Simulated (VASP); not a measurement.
# Ta3Re (Fm-3m) in VASP: further runs

Aim: see how the results for Ta3Re move with the level of theory and the settings. Levels: LDA, BLYP, PBEsol. Tasks: single point.

Program: VASP 6.6.1. These are calculated values, not measurements. Logs are shortened: lines on timing, memory, paths and dates and some standing lists are left out, and cuts for length are marked.

## 1. The cell of the first run

It takes space group Fm-3m (No. 225, cubic). Conventional cell: a = 6.475 Å, b = 6.475 Å, c = 6.475 Å, α = 90.00°, β = 90.00°, γ = 90.00°. Within 3.7 Å of Ta (site symmetry -43m) lie 10 Ta at 2.80 to 3.24 Å and 4 Re at 2.80 Å. Within 3.7 Å of Ta (site symmetry m-3m) lie 8 Ta at 2.80 Å and 6 Re at 3.24 Å. Re (site symmetry m-3m) has 14 Ta at 2.80 to 3.24 Å within 3.7 Å.

## 2. Single point, LDA

INCAR

```
SYSTEM = Ta3Re
PREC = Accurate
ENCUT = 600
EDIFF = 1E-6
ISMEAR = -1
SIGMA = 0.1
LREAL = .False.
LASPH = .True.
NELM = 120
ALGO = Normal
ISIF = 2
LWAVE = .False.
LCHARG = .False.
NBANDS = 28
GGA_COMPAT = .False.
```

KPOINTS

```
Automatic mesh
0
Gamma
  6 6 6
  0 0 0
```

POSCAR

```
Ta3Re
1.0
    0.0000000000      3.2375172000      3.2375172000
    3.2375172000      0.0000000000      3.2375172000
    3.2375172000      3.2375172000      0.0000000000
Ta Re
3 1
Direct
    0.2500000000      0.2500000000      0.2500000000
    0.7500000000      0.7500000000      0.7500000000
    0.5000000000      0.5000000000      0.5000000000
    0.0000000000      0.0000000000      0.0000000000
```

Potentials or basis: VASP PAW LDA potentials, release 64 (Ta_pv, Re).

Command:

```console
> cat potpaw_LDA.64/Ta_pv/POTCAR potpaw_LDA.64/Re/POTCAR > POTCAR
> mpirun -np 1 vasp_std > vasp.out
```

OUTCAR:

```text
SYSTEM = Ta3Re
   PREC = Accurate
   ENCUT = 600
   EDIFF = 1E-6
   ISMEAR = -1
   LREAL = .False.
   LASPH = .True.
   NELM = 120
   ISIF = 2

 ion  position               nearest neighbor table
   1  0.250  0.250  0.250-   3 2.80   4 2.80   4 2.80   4 2.80   4 2.80   3 2.80   3 2.80   3 2.80
                             2 3.24   2 3.24   2 3.24   2 3.24   2 3.24   2 3.24
   2  0.750  0.750  0.750-   3 2.80   4 2.80   3 2.80   3 2.80   3 2.80   4 2.80   4 2.80   4 2.80
                             1 3.24   1 3.24   1 3.24   1 3.24   1 3.24   1 3.24
   3  0.500  0.500  0.500-   1 2.80   2 2.80   1 2.80   1 2.80   1 2.80   2 2.80   2 2.80   2 2.80
                             4 3.24   4 3.24   4 3.24   4 3.24   4 3.24   4 3.24
   4  0.000  0.000  0.000-   1 2.80   2 2.80   2 2.80   2 2.80   2 2.80   1 2.80   1 2.80   1 2.80
                             3 3.24   3 3.24   3 3.24   3 3.24   3 3.24   3 3.24

  LATTYP: Found a face centered cubic cell.
 ALAT       =     6.4750344000

  Lattice vectors:

 A1 = (   0.0000000000,   3.2375172000,   3.2375172000)
 A2 = (   3.2375172000,   0.0000000000,   3.2375172000)
 A3 = (   3.2375172000,   3.2375172000,   0.0000000000)

Analysis of symmetry for initial positions (statically):
=====================================================================
 Subroutine PRICEL returns:
 Original cell was already a primitive cell.

 Routine SETGRP: Setting up the symmetry group for a
 face centered cubic supercell.

 Subroutine GETGRP returns: Found 48 space group operations
 (whereof 48 operations were pure point group operations)
 out of a pool of 48 trial point group operations.

The static configuration has the point symmetry O_h .

Analysis of symmetry for dynamics (positions and initial velocities):
=====================================================================
 Subroutine PRICEL returns:
 Original cell was already a primitive cell.

 Routine SETGRP: Setting up the symmetry group for a
 face centered cubic supercell.

 Subroutine GETGRP returns: Found 48 space group operations
 (whereof 48 operations were pure point group operations)
 out of a pool of 48 trial point group operations.

The dynamic configuration has the point symmetry O_h .

 Subroutine INISYM returns: Found 48 space group operations
 (whereof 48 operations are pure point group operations),
 and found     1 'primitive' translations

----------------------------------------------------------------------------------------

                                     Primitive cell

  volume of cell :      67.8682

  direct lattice vectors                    reciprocal lattice vectors
     0.000000000  3.237517200  3.237517200    -0.154439334  0.154439334  0.154439334
     3.237517200  0.000000000  3.237517200     0.154439334 -0.154439334  0.154439334
     3.237517200  3.237517200  0.000000000     0.154439334  0.154439334 -0.154439334

  length of vectors
     4.578540733  4.578540733  4.578540733     0.267496773  0.267496773  0.267496773

  position of ions in fractional coordinates (direct lattice)
     0.250000000  0.250000000  0.250000000
     0.750000000  0.750000000  0.750000000
     0.500000000  0.500000000  0.500000000
     0.000000000  0.000000000  0.000000000

  ion indices of the primitive-cell ions
   primitive index   ion index
                 1           1
                 2           2
                 3           3
                 4           4

----------------------------------------------------------------------------------------

 KPOINTS: Automatic mesh

Automatic generation of k-mesh.
 Grid dimensions read from file:
 generate k-points for:    6    6    6

 Generating k-lattice:

  Cartesian coordinates                     Fractional coordinates (reciprocal lattice)
    -0.025739889  0.025739889  0.025739889     0.166666667  0.000000000  0.000000000
     0.025739889 -0.025739889  0.025739889     0.000000000  0.166666667  0.000000000
     0.025739889  0.025739889 -0.025739889     0.000000000  0.000000000  0.166666667

  Length of vectors
     0.044582796  0.044582796  0.044582796

  Shift w.r.t. Gamma in fractional coordinates (k-lattice)
     0.000000000  0.000000000  0.000000000

 Subroutine IBZKPT returns following result:
 ===========================================

 Found     16 irreducible k-points:

 Following reciprocal coordinates:
            Coordinates               Weight
  0.000000  0.000000  0.000000      1.000000
  0.166667  0.000000  0.000000      8.000000
  0.333333  0.000000  0.000000      8.000000
  0.500000  0.000000  0.000000      4.000000
  0.166667  0.166667  0.000000      6.000000
  0.333333  0.166667  0.000000     24.000000
[... 8 lines left out ...]
 -0.333333  0.333333  0.166667     24.000000
 -0.333333  0.500000  0.166667     12.000000
   k-points           NKPTS =     16   k-points in BZ     NKDIM =     16   number of bands    NBANDS=     28
   number of dos      NEDOS =    301   number of ions     NIONS =      4
   total plane-waves  NPLWV =  64000
   dimension x,y,z NGX =    40 NGY =   40 NGZ =   40
   dimension x,y,z NGXF=    80 NGYF=   80 NGZF=   80
   ions per type =               3   1
   NGX,Y,Z   is equivalent  to a cutoff of  14.52, 14.52, 14.52 a.u.
   NGXF,Y,Z  is equivalent  to a cutoff of  29.05, 29.05, 29.05 a.u.
 SYSTEM =  Ta3Re
   PREC   = accura    normal or accurate (medium, high low for compatibility)
   ISTART =      0    job   : 0-new  1-cont  2-samecut
   ICHARG =      2    charge: 1-file 2-atom 10-const
   ISPIN  =      1    spin polarized calculation?
   LNONCOLLINEAR =      F non collinear calculations
   LSORBIT =      F    spin-orbit coupling
   LASPH  =      T    aspherical Exc in radial PAW
   ENCUT  =  600.0 eV  44.10 Ry    6.64 a.u.   9.14  9.14  9.14*2*pi/ulx,y,z
   NELM   =    120;   NELMIN=  2; NELMDL= -5     # of ELM steps
   EDIFF  = 0.1E-05   stopping-criterion for ELM
   LREAL  =      F    real-space projection
   EDIFFG = 0.1E-04   stopping-criterion for IOM
   NSW    =      0    number of steps for IOM
   IBRION =     -1    ionic relax: 0-MD 1-quasi-New 2-CG
   NFREE  =      0    steps in history (QN), initial steepest desc. (CG)
   ISIF   =      2    stress and relaxation
   ISYM   =      2    0-nonsym 1-usesym 2-fastsym
   POTIM  = 0.5000    time-step for ionic-motion
   TEBEG  =    0.0;   TEEND  =   0.0 temperature during run
   PSTRESS=    0.0 pullay stress
   NELECT =      40.0000    total number of electrons
   NUPDOWN=      -1.0000    fix difference up-down
   EMIN   =  10.00;   EMAX   =-10.00  energy-range for DOS
   EFERMI =   0.00;   METHOD = LEGACY
   ISMEAR =    -1;   SIGMA  =   0.10  broadening in eV -4-tet -1-fermi 0-gaus
   EFERMI_NEDOS =   21; number of points for ismear=-14 and -15
   IALGO  =     38    algorithm
   IMIX   =      4    mixing-type and parameters
     AMIX     =   0.40;   BMIX     =  1.00
     AMIX_MAG =   1.60;   BMIX_MAG =  1.00
  volume/ion in A,a.u.               =      16.97       114.50
  Fermi-wavevector in a.u.,A,eV,Ry     =   1.372586  2.593811 25.633254  1.883991
  Thomas-Fermi vector in A             =   2.498179
   LORBIT       =      0    0 simple, 1 ext, 2 COOP (PROOUT), +10 PAW based schemes
   GGA     = CA    functional components
   LHFCALC =     F    Hartree Fock is set to
   AEXX    =    0.0000 exact exchange contribution
   IVDW    =     0    specifies the selected vdW correction
   LEPSILON=     F    determine dielectric tensor
   LRPA    =     F    only Hartree local field effects (RPA)
 non-spin polarized calculation
  energy-cutoff  :      600.00
  volume of cell :       67.87
 maximum number of plane-waves:      2285
 NGX is ok and might be reduce to    40
   NGX = 19   NGY = 19   NGZ = 19

 number of electron      40.0000005 magnetization

 Free energy of the ion-electron system (eV)
  ---------------------------------------------------
  ext. energy  EPLUGINS =         0.00000000
  ---------------------------------------------------
  free energy    TOTEN  =       -53.13300644 eV

  energy without entropy =      -53.05434180  energy(sigma->0) =      -53.09367412

 E-fermi :   6.0919     XC(G=0): -13.0993

 val. band max:        5.9726693447   @ k =   0.3333   0.3333   0.0000
 cond. band min:       6.1889282891   @ k =   0.0000   0.0000   0.0000
 fundamental gap:      0.2162589444
 Fermi energy:         6.0918753799

 k-point     1 :       0.0000    0.0000    0.0000
  band No.  band energies     occupation
      1     -27.7071      2.00000
      2     -27.7071      2.00000
      3     -27.7071      2.00000
      4     -27.6342      2.00000
      5     -27.6342      2.00000
      6     -27.6342      2.00000
[... 20 lines left out ...]
     27      11.1878      0.00000
     28      12.3455      0.00000

 k-point     2 :       0.1667    0.0000    0.0000
  band No.  band energies     occupation
      1     -27.7912      2.00000
      2     -27.7647      2.00000
      3     -27.7647      2.00000
      4     -27.5833      2.00000
      5     -27.5833      2.00000
      6     -27.5103      2.00000
[... 20 lines left out ...]
     27      10.8719      0.00000
     28      10.8720      0.00000

 k-point     3 :       0.3333    0.0000    0.0000
  band No.  band energies     occupation
      1     -27.8271      2.00000
      2     -27.8271      2.00000
      3     -27.8003      2.00000
      4     -27.5353      2.00000
      5     -27.5353      2.00000
      6     -27.4775      2.00000
[... 20 lines left out ...]
     27      10.3807      0.00000
     28      10.3836      0.00000

 k-point     4 :       0.5000    0.0000    0.0000
  band No.  band energies     occupation
      1     -27.8508      2.00000
      2     -27.8508      2.00000
      3     -27.7701      2.00000
      4     -27.5251      2.00000
      5     -27.5192      2.00000
      6     -27.5192      2.00000
[... 330 lines left out ...]
     27      10.0557      0.00000
     28      10.5509      0.00000

 k-point    15 :      -0.3333    0.3333    0.1667
  band No.  band energies     occupation
      1     -27.9782      2.00000
      2     -27.8102      2.00000
      3     -27.7882      2.00000
      4     -27.6175      2.00000
      5     -27.4216      2.00000
      6     -27.4027      2.00000
[... 20 lines left out ...]
     27      10.2584      0.00000
     28      10.6942      0.00000

 k-point    16 :      -0.3333    0.5000    0.1667
  band No.  band energies     occupation
      1     -28.0110      2.00000
      2     -27.8952      2.00000
      3     -27.6677      2.00000
      4     -27.6462      2.00000
      5     -27.3891      2.00000
      6     -27.3747      2.00000
[... 20 lines left out ...]
     27      10.4270      0.00000
     28      10.4680      0.00000

------------------------ aborting loop because EDIFF is reached ----------------------------------------

  FORCE on cell =-STRESS in cart. coord.  units (eV):
  Direction    XX          YY          ZZ          XY          YZ          ZX
  --------------------------------------------------------------------------------------
  -------------------------------------------------------------------------------------
  Total       -3.9679381     -3.9679381     -3.9679381     -0.0000000     -0.0000000      0.0000000
  in kB      -93.6718773    -93.6718773    -93.6718773     -0.0000000     -0.0000000      0.0000000
  external PRESSURE =     -93.6718773 kB  Pullay stress =       0.0000000 kB

 VOLUME and BASIS-vectors are now :
 -----------------------------------------------------------------------------
  energy-cutoff  :      600.00
  volume of cell :       67.87
      direct lattice vectors                 reciprocal lattice vectors
     0.000000000  3.237517200  3.237517200    -0.154439334  0.154439334  0.154439334
     3.237517200  0.000000000  3.237517200     0.154439334 -0.154439334  0.154439334
     3.237517200  3.237517200  0.000000000     0.154439334  0.154439334 -0.154439334

 POSITION                                       TOTAL-FORCE (eV/Angst)
 -----------------------------------------------------------------------------------
      1.61876      1.61876      1.61876        -0.000000     -0.000000      0.000000
      4.85628      4.85628      4.85628         0.000000      0.000000     -0.000000
      3.23752      3.23752      3.23752         0.000000     -0.000000      0.000000
      0.00000      0.00000      0.00000         0.000000     -0.000000     -0.000000
 -----------------------------------------------------------------------------------
    total drift:                               -0.000000     -0.000000      0.000000

  FREE ENERGIE OF THE ION-ELECTRON SYSTEM (eV)
  ---------------------------------------------------
  free  energy   TOTEN  =       -53.1330064361 eV

  energy  without entropy=      -53.0543417953  energy(sigma->0) =      -53.09367412
```

It took 40 s on 1 thread of Intel Xeon 8259CL, shared host; peak memory 0.21 GiB.

Results:

```
Free energy            : -53.1330 eV
Pressure               : -9.4 GPa
Band gap on the k mesh : zero (bands 20 and 21 overlap by 2.28 eV)
```

Caveat: the cell stands under tension; spin-orbit coupling is left out, which moves the levels of the heavy elements.

## 3. Single point, BLYP

INCAR

```
PREC = Accurate
ENCUT = 600
EDIFF = 1E-6
ISMEAR = -1
SIGMA = 0.1
LREAL = False
LASPH = True
NELM = 120
ALGO = Normal
ISIF = 2
LWAVE = False
LCHARG = True
GGA = B5
ALDAX = 1.0
AGGAX = 1.0
AGGAC = 1.0
ALDAC = 0.0
LELF = True
LVHAR = True
NBANDS = 28
GGA_COMPAT = False
```

KPOINTS

```
Automatic mesh
0
Gamma
  6 6 6
```

POSCAR is that of step 2.

Potentials or basis: VASP PAW PBE potentials, release 64 (Ta_pv, Re).

Command:

```console
> cat potpaw_PBE.64/Ta_pv/POTCAR potpaw_PBE.64/Re/POTCAR > POTCAR
> mpirun -np 1 vasp_std > vasp.out
```

It took 66 s on 1 thread of Intel Xeon 8259CL, shared host; peak memory 0.25 GiB.

It converged, with:

```yaml
Free_energy: -42.4727 eV
Pressure: 12.2 GPa
Band_gap_on_the_k_mesh: zero (bands 20 and 21 overlap by 2.28 eV)
```

Levels at points of the mesh, in eV from the Fermi level:
```csv
k point,band 17,band 18,band 19,band 20,band 21,band 22,band 23,band 24
"(0.00, 0.00, 0.00)",-1.62,-1.62,0.05,0.05,0.05,2.48,2.48,4.53
"(0.50, 0.00, 0.00)",-2.06,-2.06,-1.76,-1.34,-1.34,2.70,2.70,3.45
"(0.50, 0.50, 0.00)",-1.25,0.27,0.27,0.94,0.94,1.60,1.76,1.76
```

Caveat: the cell stands under pressure; the PAW data sets were made with another functional, which shifts forces and pressure a little; spin-orbit coupling is left out, which moves the levels of the heavy elements.

## 4. Single point, PBEsol

INCAR

```
SYSTEM = Ta3Re
PREC = Accurate
ENCUT = 600
EDIFF = 1E-6
ISMEAR = -1
SIGMA = 0.1
LREAL = .FALSE.
LASPH = .TRUE.
NELM = 120
ALGO = Normal
ISIF = 2
LWAVE = .FALSE.
LCHARG = .TRUE.
GGA = PS
LELF = .TRUE.
LVHAR = .TRUE.
NBANDS = 28
GGA_COMPAT = .FALSE.
```

KPOINTS

```
regular mesh
0
G
  6 6 6
  0 0 0
```

POSCAR is that of step 3.

Potentials or basis: VASP PAW PBE potentials, release 64 (Ta_pv, Re).

Command:

```console
> cat potpaw_PBE.64/Ta_pv/POTCAR potpaw_PBE.64/Re/POTCAR > POTCAR
> mpirun -np 1 vasp_std > vasp.out
```

OUTCAR:

```text
SYSTEM = Ta3Re
   PREC = Accurate
   ENCUT = 600
   EDIFF = 1E-6
   ISMEAR = -1
   LREAL = .FALSE.
   LASPH = .TRUE.
   NELM = 120
   ISIF = 2
   GGA = PS

 ion  position               nearest neighbor table
   1  0.250  0.250  0.250-   3 2.80   4 2.80   4 2.80   4 2.80   4 2.80   3 2.80   3 2.80   3 2.80
                             2 3.24   2 3.24   2 3.24   2 3.24   2 3.24   2 3.24
   2  0.750  0.750  0.750-   3 2.80   4 2.80   3 2.80   3 2.80   3 2.80   4 2.80   4 2.80   4 2.80
                             1 3.24   1 3.24   1 3.24   1 3.24   1 3.24   1 3.24
[... 690 lines left out ...]
  --------------------------------------------------------------------------------------
  -------------------------------------------------------------------------------------
  Total       -2.0507282     -2.0507282     -2.0507282     -0.0000000      0.0000000     -0.0000000
  in kB      -48.4119349    -48.4119349    -48.4119349     -0.0000000      0.0000000     -0.0000000
  external PRESSURE =     -48.4119349 kB  Pullay stress =       0.0000000 kB

 VOLUME and BASIS-vectors are now :
 -----------------------------------------------------------------------------
  energy-cutoff  :      600.00
  volume of cell :       67.87
      direct lattice vectors                 reciprocal lattice vectors
     0.000000000  3.237517200  3.237517200    -0.154439334  0.154439334  0.154439334
     3.237517200  0.000000000  3.237517200     0.154439334 -0.154439334  0.154439334
     3.237517200  3.237517200  0.000000000     0.154439334  0.154439334 -0.154439334

 POSITION                                       TOTAL-FORCE (eV/Angst)
 -----------------------------------------------------------------------------------
      1.61876      1.61876      1.61876         0.000000      0.000000      0.000000
      4.85628      4.85628      4.85628        -0.000000     -0.000000     -0.000000
      3.23752      3.23752      3.23752         0.000000      0.000000      0.000000
      0.00000      0.00000      0.00000         0.000000      0.000000      0.000000
 -----------------------------------------------------------------------------------
    total drift:                               -0.000000     -0.000000      0.000000

  FREE ENERGIE OF THE ION-ELECTRON SYSTEM (eV)
  ---------------------------------------------------
  free  energy   TOTEN  =       -51.9518229560 eV

  energy  without entropy=      -51.8724066545  energy(sigma->0) =      -51.91211481
```

stdout:

```text
POSCAR found type information on POSCAR TaRe
 POSCAR found :  2 types and       4 ions
 scaLAPACK will be used
 -----------------------------------------------------------------------------
|                                                                             |
|                                                                             |
|     You enforced a specific xc type in the INCAR file but a different       |
|     I HOPE YOU KNOW WHAT YOU ARE DOING!                                     |
|                                                                             |
 -----------------------------------------------------------------------------

 LDA part: xc-table for (Slater+PW92), standard interpolation
 POSCAR, INCAR and KPOINTS ok, starting setup
 FFT: planning ... GRIDC
 FFT: planning ... GRID_SOFT
 FFT: planning ... GRID
 WAVECAR not read
 entering main loop
```

Run time: 62 s. Hardware: 1 thread of Intel Xeon 8259CL, shared host; peak memory 0.25 GiB.

Results:

- Free energy: -51.9518 eV
- Pressure: -4.8 GPa
- Band gap on the k mesh: zero (bands 20 and 21 overlap by 2.27 eV)

Caveat: the cell stands under tension; the PAW data sets were made with another functional, which shifts forces and pressure a little; spin-orbit coupling is left out, which moves the levels of the heavy elements.

## 5. Overview

| level | potentials or basis | gap on the mesh (eV) | pressure (GPa) |
| --- | --- | --- | --- |
| LDA | VASP PAW LDA potentials, release 64 (Ta_pv, Re) | none | -9.4 |
| BLYP | VASP PAW PBE potentials, release 64 (Ta_pv, Re) | none | 12.2 |
| PBEsol | VASP PAW PBE potentials, release 64 (Ta_pv, Re) | none | -4.8 |

Alike in all rows: task single point; no spin polarisation; cell as given; k mesh 6 × 6 × 6; cutoff (eV) 600; smearing fermi-dirac 0.1 eV.

Caveats: spin-orbit coupling is left out, which moves the levels of the heavy elements; the cell stands under tension (at least some runs); the PAW data sets were made with another functional, which shifts forces and pressure a little (at least some runs); the cell stands under pressure (at least some runs).

Total energies depend on the potentials used, so only differences within one code and one set of settings carry meaning.

The gap in the log of VASP goes by the Fermi energy; the results here count the filled bands.